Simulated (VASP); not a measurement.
## A VASP study of VN (LDA + U): structure first, properties next

Wanted: the relaxed cell of VN and its properties. The steps: magnetic order: ferromagnetic, magnetic order: antiferromagnetic, q = (0, 0, 1/2), magnetic order: antiferromagnetic, q = (1/2, 1/2, 1/2), magnetic order: antiferromagnetic, q = (1/2, 1/2, 0), the orders side by side, relaxing cell and atoms (LDA + U), second relaxation, density, ELF and potential (LDA + U), bands along the symmetry lines (LDA + U), density of states (LDA + U), field gradients at the nuclei (LDA + U) and self-consistent run (LDA + U), changed input. Left out of this account: 1 further run (relaxation: a spoilt try). The start is a computed cell from the Materials Project.

Program: VASP 6.6.1. Level of theory: LDA, DFT+U (V d 3 eV), spin-polarised from a ferromagnetic start (one magnetic atom a cell); plane waves and PAW (V_sv, N), in the first sound run; inputs show where later runs differ. Results are calculated unless marked as measured.

Most raw output is cut from this account.

**1. Set-up**

Symmetry: P-6m2, No. 187, hexagonal system. Conventional cell: a = 2.734 Å, b = 2.734 Å, c = 2.641 Å, α = 90.00°, β = 90.00°, γ = 120.00°. V has 6 N at 2.06 Å nearest. Nearest to N lie 6 V at 2.06 Å. Farther neighbours and most contacts between anions are not listed.

As a file:

```cif
data_structure
_symmetry_space_group_name_H-M 'P 1'
_symmetry_Int_Tables_number 1
_cell_length_a 2.7339
_cell_length_b 2.7339
_cell_length_c 2.6414
_cell_angle_alpha 90.000
_cell_angle_beta 90.000
_cell_angle_gamma 120.000
_cell_volume 17.10
loop_
_atom_site_label
_atom_site_type_symbol
_atom_site_fract_x
_atom_site_fract_y
_atom_site_fract_z
_atom_site_occupancy
V1 V 0.66667 0.33333 0.00000 1
N2 N 0.33333 0.66667 0.50000 1
```

**2. Magnetic order: ferromagnetic**

The properties of a magnet depend on its order, so a few collinear patterns are compared first on the cell as listed, beginning with all moments parallel. LDA, the lowest rung, knows the local density alone. A Hubbard U penalises fractional filling of the localised shell, which semilocal functionals favour.

The input, INCAR:

```
SYSTEM = VN
PREC = Accurate
ENCUT = 520
EDIFF = 1E-06
NELM = 100
ISMEAR = 0
SIGMA = 0.05
LREAL = .FALSE.
ALGO = Normal
GGA = CA
NBANDS = 18
ISPIN = 2
MAGMOM = 2 0
LDAU = .TRUE.
LDAUTYPE = 2
LDAUL = 2 -1
LDAUU = 3 0
LDAUJ = 0 0
LDAUPRINT = 1
LASPH = .TRUE.
LMAXMIX = 4
LORBIT = 11
LWAVE = .FALSE.
LCHARG = .FALSE.
KPAR = 4
ISIF = 2
```

The input, POSCAR:

```
VN
1.0
    2.7338961659      0.0000000000      0.0000000000
   -1.3669480830      2.3676235310      0.0000000000
    0.0000000000      0.0000000000      2.6413502300
V N
1 1
Direct
    0.6666666700      0.3333333300      0.0000000000
    0.3333333300      0.6666666700      0.5000000000
```

The input, KPOINTS:

```
Automatic mesh
0
Gamma
9 9 8
0 0 0
```

PAW data sets: V_sv and N (LDA family, release 64).

Command:

```console
> mpirun -np 4 vasp_std
```

Run time: 8.2 s. Hardware: 4 MPI ranks of AMD EPYC 7R43, shared host; peak memory 0.44 GiB; 30 s of CPU time.

The k-mesh is coarse for a metal. At this level the cell is under a tension of 6.6 GPa, so at these settings it is away from equilibrium.

This step gave:

```yaml
scf_cycles: 15
electrons: 18
bands: 18
irreducible_k_points: 60
symmetry_operations: 12
free_energy_toten: -18.67 eV
energy_at_zero_smearing: -18.67 eV
fermi_energy: 11.27 eV
pressure: -6.624 GPa
metallic: yes
```

The spin moment in the PAW sphere vanishes on all atoms.

The moments fall under 0.1 μB, and the mesh shows no gap.

**3. Magnetic order: antiferromagnetic, q = (0, 0, 1/2)**

This step: LDA, DFT+U (V d 3 eV), spin-polarised from an antiferromagnetic start; plane waves and PAW (V_sv, N) (VASP 6.6.1).

System of this step: VN. It takes space group P-6m2 (No. 187, hexagonal). The conventional cell has a = 2.734 Å, b = 2.734 Å, c = 2.641 Å, α = 90.00°, β = 90.00°, γ = 120.00°. Nearest to V lie 6 N at 2.06 Å. Nearest to N lie 6 V at 2.06 Å. Farther neighbours and most contacts between anions are not listed.

Next, a pattern with opposite moments, which needs a doubled cell; q is given in the reciprocal vectors of the primitive cell.

Changes to INCAR since step 2:

```diff
@@ -10,5 +10,5 @@
 GGA = CA
-NBANDS = 18
+NBANDS = 26
 ISPIN = 2
-MAGMOM = 2 0
+MAGMOM = 2 -2 0 0
 LDAU = .TRUE.
```

The input, POSCAR:

```
VN
1.0
    2.7338961659      0.0000000000      0.0000000000
   -1.3669480830      2.3676235310      0.0000000000
    0.0000000000      0.0000000000      5.2827004600
V N
2 2
Direct
    0.6666666700      0.3333333300      0.0000000000
    0.6666666700      0.3333333300      0.5000000000
    0.3333333300      0.6666666700      0.2500000000
    0.3333333300      0.6666666700      0.7500000000
```

The input, KPOINTS:

```
Automatic mesh
0
Gamma
9 9 4
0 0 0
```

Command:

```console
> mpirun -np 4 vasp_std
```

Run time: 14 s. Hardware: 4 MPI ranks; peak memory 0.55 GiB; 51 s of CPU time.

Numbers from this step:

```yaml
electrons: 36
bands: 26
irreducible_k_points: 36
free_energy_toten: -37.33 eV
energy_at_zero_smearing: -37.33 eV
pressure: -6.597 GPa
```

The spin moment in the PAW sphere vanishes on all atoms.

The energy lies +0.0 meV an atom from the first pattern, a difference of sampling, since both runs hold the same state. The moments fall under 0.1 μB, and the mesh shows no gap.

**4. Magnetic order: antiferromagnetic, q = (1/2, 1/2, 1/2)**

INCAR is that of step 3.

The input, POSCAR:

```
VN
1.0
    5.4677923318      0.0000000000      0.0000000000
    1.3669480829      2.3676235310      0.0000000000
    2.7338961659      0.0000000000      2.6413502300
V N
2 2
Direct
    0.1666666700      0.3333333300      0.0000000000
    0.6666666700      0.3333333300      0.0000000000
    0.5833333300      0.6666666700      0.5000000000
    0.0833333300      0.6666666700      0.5000000000
```

The input, KPOINTS:

```
Automatic mesh
0
Gamma
9 9 9
0 0 0
```

Command:

```console
> mpirun -np 4 vasp_std
```

Elapsed: 65 s, on 4 MPI ranks; peak memory 0.96 GiB; 4.3 min of CPU time.

This step gave:

```
SCF cycles           : 18
irreducible k-points : 125
symmetry operations  : 4
Fermi energy         : 11.23 eV
pressure             : -6.583 GPa
```

The energy lies +0.7 meV an atom from the first pattern, a difference of sampling, since both runs hold the same state. The moments fall under 0.1 μB, and the mesh shows no gap.

**5. Magnetic order: antiferromagnetic, q = (1/2, 1/2, 0)**

INCAR is that of step 4.

The input, POSCAR:

```
VN
1.0
    5.4677923318      0.0000000000      0.0000000000
    1.3669480829      2.3676235310      0.0000000000
    0.0000000000      0.0000000000      2.6413502300
V N
2 2
Direct
    0.1666666700      0.3333333300      0.0000000000
    0.6666666700      0.3333333300      0.0000000000
    0.8333333300      0.6666666700      0.5000000000
    0.3333333300      0.6666666700      0.5000000000
```

The input, KPOINTS:

```
Automatic mesh
0
Gamma
9 9 8
0 0 0
```

Command:

```console
> mpirun -np 4 vasp_std
```

It took 51 s on 4 MPI ranks; peak memory 0.91 GiB.

Numbers from this step:

```yaml
pressure: -6.588 GPa
```

The energy lies +0.4 meV an atom from the first pattern, a difference of sampling, since both runs hold the same state. The moments fall under 0.1 μB, and the mesh shows no gap.

**6. The orders side by side**

This step: collinear orders at LDA, DFT+U (V d 3 eV); plane waves and PAW (VASP 6.6.1).

Derived from the runs above.

Patterns, by row:

| start | atoms | energy less that of the first (meV/atom) | largest site moment (μB) | end state |
| --- | --- | --- | --- | --- |
| ferromagnetic | 2 | 0 | 0 | non-magnetic |
| antiferromagnetic, q = (0, 0, 1/2) | 4 | 0 | 0 | non-magnetic |
| antiferromagnetic, q = (1/2, 1/2, 1/2) | 4 | 0.7 | 0 | non-magnetic |
| antiferromagnetic, q = (1/2, 1/2, 0) | 4 | 0.4 | 0 | non-magnetic |

All patterns lost their moments. Runs that ended non-magnetic differ by up to 0.7 meV an atom among themselves, which is the error from the unlike meshes of the cells. The session goes on with moments started at or near zero.

**7. Relaxing cell and atoms (LDA + U)**

This step: LDA, DFT+U (V d 3 eV), zero-moment start; plane waves and PAW (V_sv, N) (VASP 6.6.1).

System of this step: VN. Symmetry: P-6m2, No. 187, hexagonal system. Conventional cell: a = 2.734 Å, b = 2.734 Å, c = 2.641 Å, α = 90.00°, β = 90.00°, γ = 120.00°. Nearest to V lie 6 N at 2.06 Å. N has 6 V at 2.06 Å nearest. Farther neighbours and most contacts between anions are not listed.

The start need not lie at this functional's minimum. ISIF = 3 frees volume, shape and positions, and EDIFFG sets the threshold on forces and stress at which the search stops.

Changes to INCAR since step 5:

```diff
@@ -10,5 +10,5 @@
 GGA = CA
-NBANDS = 26
+NBANDS = 16
 ISPIN = 2
-MAGMOM = 2 -2 0 0
+MAGMOM = 0 -0
 LDAU = .TRUE.
@@ -25,2 +25,5 @@
 KPAR = 4
-ISIF = 2
+IBRION = 2
+NSW = 60
+ISIF = 3
+EDIFFG = -0.01
```

The input, POSCAR:

```
VN
1.0
    2.7338961659      0.0000000000      0.0000000000
   -1.3669480830      2.3676235310      0.0000000000
    0.0000000000      0.0000000000      2.6413502300
V N
1 1
Direct
    0.6666666700      0.3333333300      0.0000000000
    0.3333333300      0.6666666700      0.5000000000
```

KPOINTS is that of step 5.

Command:

```console
> mpirun -np 4 vasp_std
```

Elapsed: 26 s, on 4 MPI ranks; peak memory 0.43 GiB.

This run allows spin, but its moments start at zero, where symmetry between the spins tends to hold them, although V can carry a moment. The run keeps the 12 symmetry operations of its start, so it cannot find a distortion of lower symmetry.

Relaxation path:

```
step  energy less that of the first step (eV)  largest force (eV/Å)  pressure (GPa)  volume (Å³)
   1                                   0.0000                0.0000           -6.70        17.10
   2                                   0.0171                0.0000           13.65        16.23
   3                                  -0.0066                0.0000            0.04        16.79
   4                                  -0.0066                0.0000           -0.28        16.80
   5                                  -0.0066                0.0000           -0.21        16.79
   6                                  -0.0066                0.0000           -0.16        16.79
   7                                  -0.0066                0.0000            0.12        16.78
   8                                  -0.0066                0.0000            0.03        16.78
```

```csv
"conventional cell, symmetrised",before,after,change
a (Å),2.734,2.718,-0.6 %
b (Å),2.734,2.718,-0.6 %
c (Å),2.641,2.624,-0.7 %
volume (Å³/atom),8.55,8.39,-1.8 %
```

The relaxed structure:

```xyz
2
Lattice="2.7175 0.0000 0.0000 -1.3588 2.3535 0.0000 0.0000 0.0000 2.6242" Properties=species:S:1:pos:R:3 pbc="T T T"
V     1.3588    0.7845    0.0000
N     0.0000    1.5690    1.3121
```

This step gave:

| Item | Value |
| --- | --- |
| electrons | 18 |
| bands | 16 |
| irreducible k-points | 60 |
| symmetry operations | 12 |
| free energy (TOTEN) | -18.67 eV |
| energy at zero smearing | -18.67 eV |
| Fermi energy | 11.55 eV |
| pressure | 0.03218 GPa |
| SCF cycles over all ionic steps | 53 |

It ends with forces that vanish by symmetry and a pressure of 0.03 GPa.

**8. Second relaxation**

The basis stayed that of the start cell while the cell moved. A rerun from the cell reached resets it; the error of the finite cutoff stays.

INCAR is that of step 7.

The input, POSCAR:

```
VN
1.0
    2.7175463694      0.0000000000      0.0000000000
   -1.3587731848      2.3534641919      0.0000000000
    0.0000000000      0.0000000000      2.6241620836
V N
1 1
Direct
    0.6666666700      0.3333333300      0.0000000000
    0.3333333300      0.6666666700      0.5000000000
```

KPOINTS is that of step 7.

Command:

```console
> mpirun -np 4 vasp_std
```

Run time: 6.6 s. Hardware: 4 MPI ranks; peak memory 0.44 GiB; 24 s of CPU time.

Little changed from the start: no atom moved by 0.005 Å and no cell edge by 0.1 %.

Numbers from this step:

```yaml
pressure: -0.1126 GPa
scf_cycles_over_all_ionic_steps: 13
```

It ends with forces that vanish by symmetry and a pressure of -0.11 GPa. The volume moved by under 0.01 %: the run met its threshold at the first step.

**9. Density, ELF and potential (LDA + U)**

The relaxed cell gets a fresh self-consistent run, on a basis set for its own volume, to fix the density and to check the remaining stress.

Changes to INCAR since step 8:

```diff
@@ -23,7 +23,5 @@
 LWAVE = .FALSE.
-LCHARG = .FALSE.
-KPAR = 4
-IBRION = 2
-NSW = 60
-ISIF = 3
-EDIFFG = -0.01
+LCHARG = .TRUE.
+ISIF = 2
+LELF = .TRUE.
+LVHAR = .TRUE.
```

POSCAR is that of step 8.

KPOINTS is that of step 8.

Command:

```console
> mpirun -np 4 vasp_std
```

The job ended after 9 s (4 MPI ranks; peak memory 0.32 GiB).

With spin, VASP writes an ELF for each channel.

Numbers from this step:

```yaml
scf_cycles: 13
```

Valence electrons inside each PAW sphere by angular momentum. Sphere charges, by row:

```
atom  s (e)  p (e)  d (e)  tot (e)
  V1  2.286   6.35  3.158    11.79
  N2  1.236  2.499      0    3.735
```

Valence density in the ac plane at fractional y = 0.333, with atoms of V within 0.2 Å of it. It is the smooth field of the valence electrons, not physical close to the nuclei.

Ten even steps from '_' (0 e/Å³) to '@' (14 e/Å³):
```
____________..==##%%%%**--..
______________::==**++==..__
______________..::--::..____
____________________________
____________________________
____________________________
____________________________
____________________________
____________________________
____________________________
______________..::--::..____
______________::==**++==..__
____________..==##%%%%**--..
____________..==%%@@@@##--..
```
Columns run along a (2.7 Å), rows up along c (2.6 Å). Atoms in or near the plane, at fractional coordinates: V at (0.67, 0.00).

Electrostatic potential energy in the ac plane at fractional y = 0.333, with atoms of V within 0.2 Å of it. With pseudopotentials it is smooth inside the atoms' cores, unlike the true potential.

Values in eV, 14 rows by 14 columns:
```
-14  -3  -2  -2  -6 -20 -38 -53 -62 -64 -64 -60 -48 -32
-10  -2  -2  -2  -4 -14 -31 -46 -55 -59 -58 -53 -41 -26
 -5  -2  -1  -1  -2  -8 -21 -34 -43 -47 -46 -41 -30 -16
 -3  -2  -1  -1  -2  -3  -9 -19 -27 -30 -30 -24 -15  -6
 -2  -2  -2  -2  -2  -3  -3  -6 -10 -13 -12  -9  -5  -2
 -2  -2  -3  -3  -2  -2  -2  -2  -3  -3  -3  -3  -2  -2
 -2  -2  -3  -3  -2  -1  -1  -2  -3  -3  -3  -3  -2  -1
 -2  -2  -3  -3  -2  -2  -2  -2  -3  -3  -3  -3  -2  -2
 -2  -2  -2  -2  -2  -3  -3  -6 -10 -13 -12  -9  -5  -2
 -3  -2  -1  -1  -2  -3  -9 -19 -27 -30 -30 -24 -15  -6
 -5  -2  -1  -1  -2  -8 -21 -34 -43 -47 -46 -41 -30 -16
-10  -2  -2  -2  -4 -14 -31 -46 -55 -59 -58 -53 -41 -26
-14  -3  -2  -2  -6 -20 -38 -53 -62 -64 -64 -60 -48 -32
-16  -4  -2  -2  -6 -22 -40 -55 -64 -64 -64 -62 -51 -34
```
Columns run along a (2.7 Å; values clipped at the 3rd and 97th percentile), rows up along c (2.6 Å). Atoms in or near the plane, at fractional coordinates: V at (0.67, 0.00).

ELF of up spins in the ac plane at fractional y = 0.333, with atoms of V within 0.2 Å of it. It is the smooth field of the valence electrons, not physical close to the nuclei.

Ten even steps from '0' (0.13) to '9' (0.70):
```
00110169988995
01220038999972
02442004899730
25775100354200
68987510010002
89998741000025
89999753111136
89998741000025
68987510010002
25775100354200
02442004899730
01220038999972
00110169988995
10110279877996
```
Columns run along a (2.7 Å), rows up along c (2.6 Å). Atoms in or near the plane, at fractional coordinates: V at (0.67, 0.00).

In this run the pressure is -0.11 GPa, small enough to go on.

**10. Bands along the symmetry lines (LDA + U)**

The mesh alone shows little of the dispersion and can miss band extrema, so KPOINTS_OPT adds a path through the symmetry points after the self-consistent cycle.

Changes to INCAR since step 9:

```diff
@@ -10,3 +10,3 @@
 GGA = CA
-NBANDS = 16
+NBANDS = 22
 ISPIN = 2
@@ -23,5 +23,3 @@
 LWAVE = .FALSE.
-LCHARG = .TRUE.
-ISIF = 2
-LELF = .TRUE.
-LVHAR = .TRUE.
+LCHARG = .FALSE.
+KPAR = 4
```

POSCAR is that of step 9.

KPOINTS is that of step 9.

The input, KPOINTS_OPT:

```
Line mode
16
Line-mode
Reciprocal
  0.00000000   0.00000000   0.00000000 GAMMA
  0.50000000   0.00000000   0.00000000 M

  0.50000000   0.00000000   0.00000000 M
  0.33333333   0.33333333   0.00000000 K

  0.33333333   0.33333333   0.00000000 K
  0.00000000   0.00000000   0.00000000 GAMMA

  0.00000000   0.00000000   0.00000000 GAMMA
  0.00000000   0.00000000   0.50000000 A

  0.00000000   0.00000000   0.50000000 A
  0.50000000   0.00000000   0.50000000 L

  0.50000000   0.00000000   0.50000000 L
  0.33333333   0.33333333   0.50000000 H

  0.33333333   0.33333333   0.50000000 H
  0.00000000   0.00000000   0.50000000 A

  0.50000000   0.00000000   0.50000000 L
  0.50000000   0.00000000   0.00000000 M

  0.33333333   0.33333333   0.00000000 K
  0.33333333   0.33333333   0.50000000 H
```

Command:

```console
> mpirun -np 4 vasp_std
```

Run time: 18 s. Hardware: 4 MPI ranks; peak memory 0.54 GiB; 68 s of CPU time.

This step gave:

```yaml
scf_cycles: 14
bands: 22
pressure: -0.08915 GPa
```

Both spin channels agree. The electronic bands at the labelled points (eV, zero at the Fermi level; # counts the bands kept):

```
          point     #1     #2     #3     #4     #5    #6    #7    #8
              Γ  -3.63  -3.63  -3.06  -1.71   2.05  2.05  3.46  3.46
0.47 of the way  -5.71  -3.04  -2.92  -2.39   1.85  2.41  2.97  3.51
              M  -7.82  -3.85  -2.58  -2.32   1.62  2.60  2.66  4.61
0.47 of the way  -7.45  -4.15  -3.83  -0.98   1.14  2.01  2.43  5.09
              K  -6.50  -5.81  -3.81   0.37   0.70  1.15  1.90  5.55
0.47 of the way  -6.36  -3.46  -3.32  -1.76   1.52  1.85  2.94  4.25
              Γ  -3.63  -3.63  -3.06  -1.71   2.05  2.05  3.46  3.46
0.47 of the way  -5.67  -3.19  -3.19   0.07   0.57  0.57  3.76  3.76
              A  -8.41  -2.65  -2.65  -0.22  -0.22  2.09  2.99  2.99
0.53 of the way  -7.23  -4.50  -3.92  -1.01   1.11  2.75  3.12  4.59
              L  -6.66  -5.94  -4.66  -0.08   2.47  2.80  3.81  5.55
0.47 of the way  -6.74  -6.51  -4.03  -0.31   2.64  3.31  3.49  5.78
              H  -7.39  -6.34  -3.64  -0.33   2.50  3.27  4.27  5.96
0.47 of the way  -6.96  -5.36  -3.67  -1.11   1.68  2.80  3.03  5.03
              A  -8.41  -2.65  -2.65  -0.22  -0.22  2.09  2.99  2.99
      jump to L  -6.66  -5.94  -4.66  -0.08   2.47  2.80  3.81  5.55
0.53 of the way  -7.45  -4.85  -3.61  -1.13   2.12  2.25  3.82  4.31
              M  -7.82  -3.85  -2.58  -2.32   1.62  2.60  2.66  4.61
      jump to K  -6.50  -5.81  -3.81   0.37   0.70  1.15  1.90  5.55
0.47 of the way  -6.58  -5.31  -5.13  -0.42   1.68  2.81  3.17  4.78
              H  -7.39  -6.34  -3.64  -0.33   2.50  3.27  4.27  5.96
```

Of the projections kept (V, N), the largest for each band there; the rest of the weight can lie on other orbitals:

| point | #1 | #2 | #3 | #4 | #5 | #6 | #7 | #8 |
| --- | --- | --- | --- | --- | --- | --- | --- | --- |
| Γ | V 0.55 | V 0.55 | V 1.00 | N 0.88 | V 1.00 | V 1.00 | V 0.60 | V 0.60 |
| M | N 0.53 | V 0.50 | V 0.99 | N 0.82 | V 1.00 | V 0.98 | V 0.87 | V 0.65 |
| K | V 0.52 | N 0.64 | N 0.53 | V 0.84 | V 1.00 | V 0.84 | V 0.94 | V 0.68 |
| Γ | V 0.55 | V 0.55 | V 1.00 | N 0.88 | V 1.00 | V 1.00 | V 0.60 | V 0.60 |
| A | V 0.54 | N 0.53 | N 0.53 | V 1.00 | V 1.00 | V 0.85 | V 0.66 | V 0.66 |
| L | V 0.52 | N 0.67 | V 0.51 | V 0.86 | V 1.00 | V 1.00 | V 0.80 | V 0.65 |

There is no gap at this level.

Of the bands kept, 2 cross the Fermi level on this path.

(Part 1 of 2 ends here.)

[Lines on the potential files, build, host, timing and source positions are cut from VASP's logs without a mark.]

[Logs are printed without paths, hosts, clocks, repeated set-up lines and the standing remarks that a program may print on its own settings, such as how far it seeks lower states.]

[Hosts, paths, dates, database ids (printed as entryN), source tags and the programs' standing remarks are cut or masked in the printed files.]

[A measured line is paired with the nearest computed mode of its activity, which favours agreement.]

[In band tables of VASP the shares of atoms and orbitals are scaled to a sum of 1 inside the atoms' spheres.]
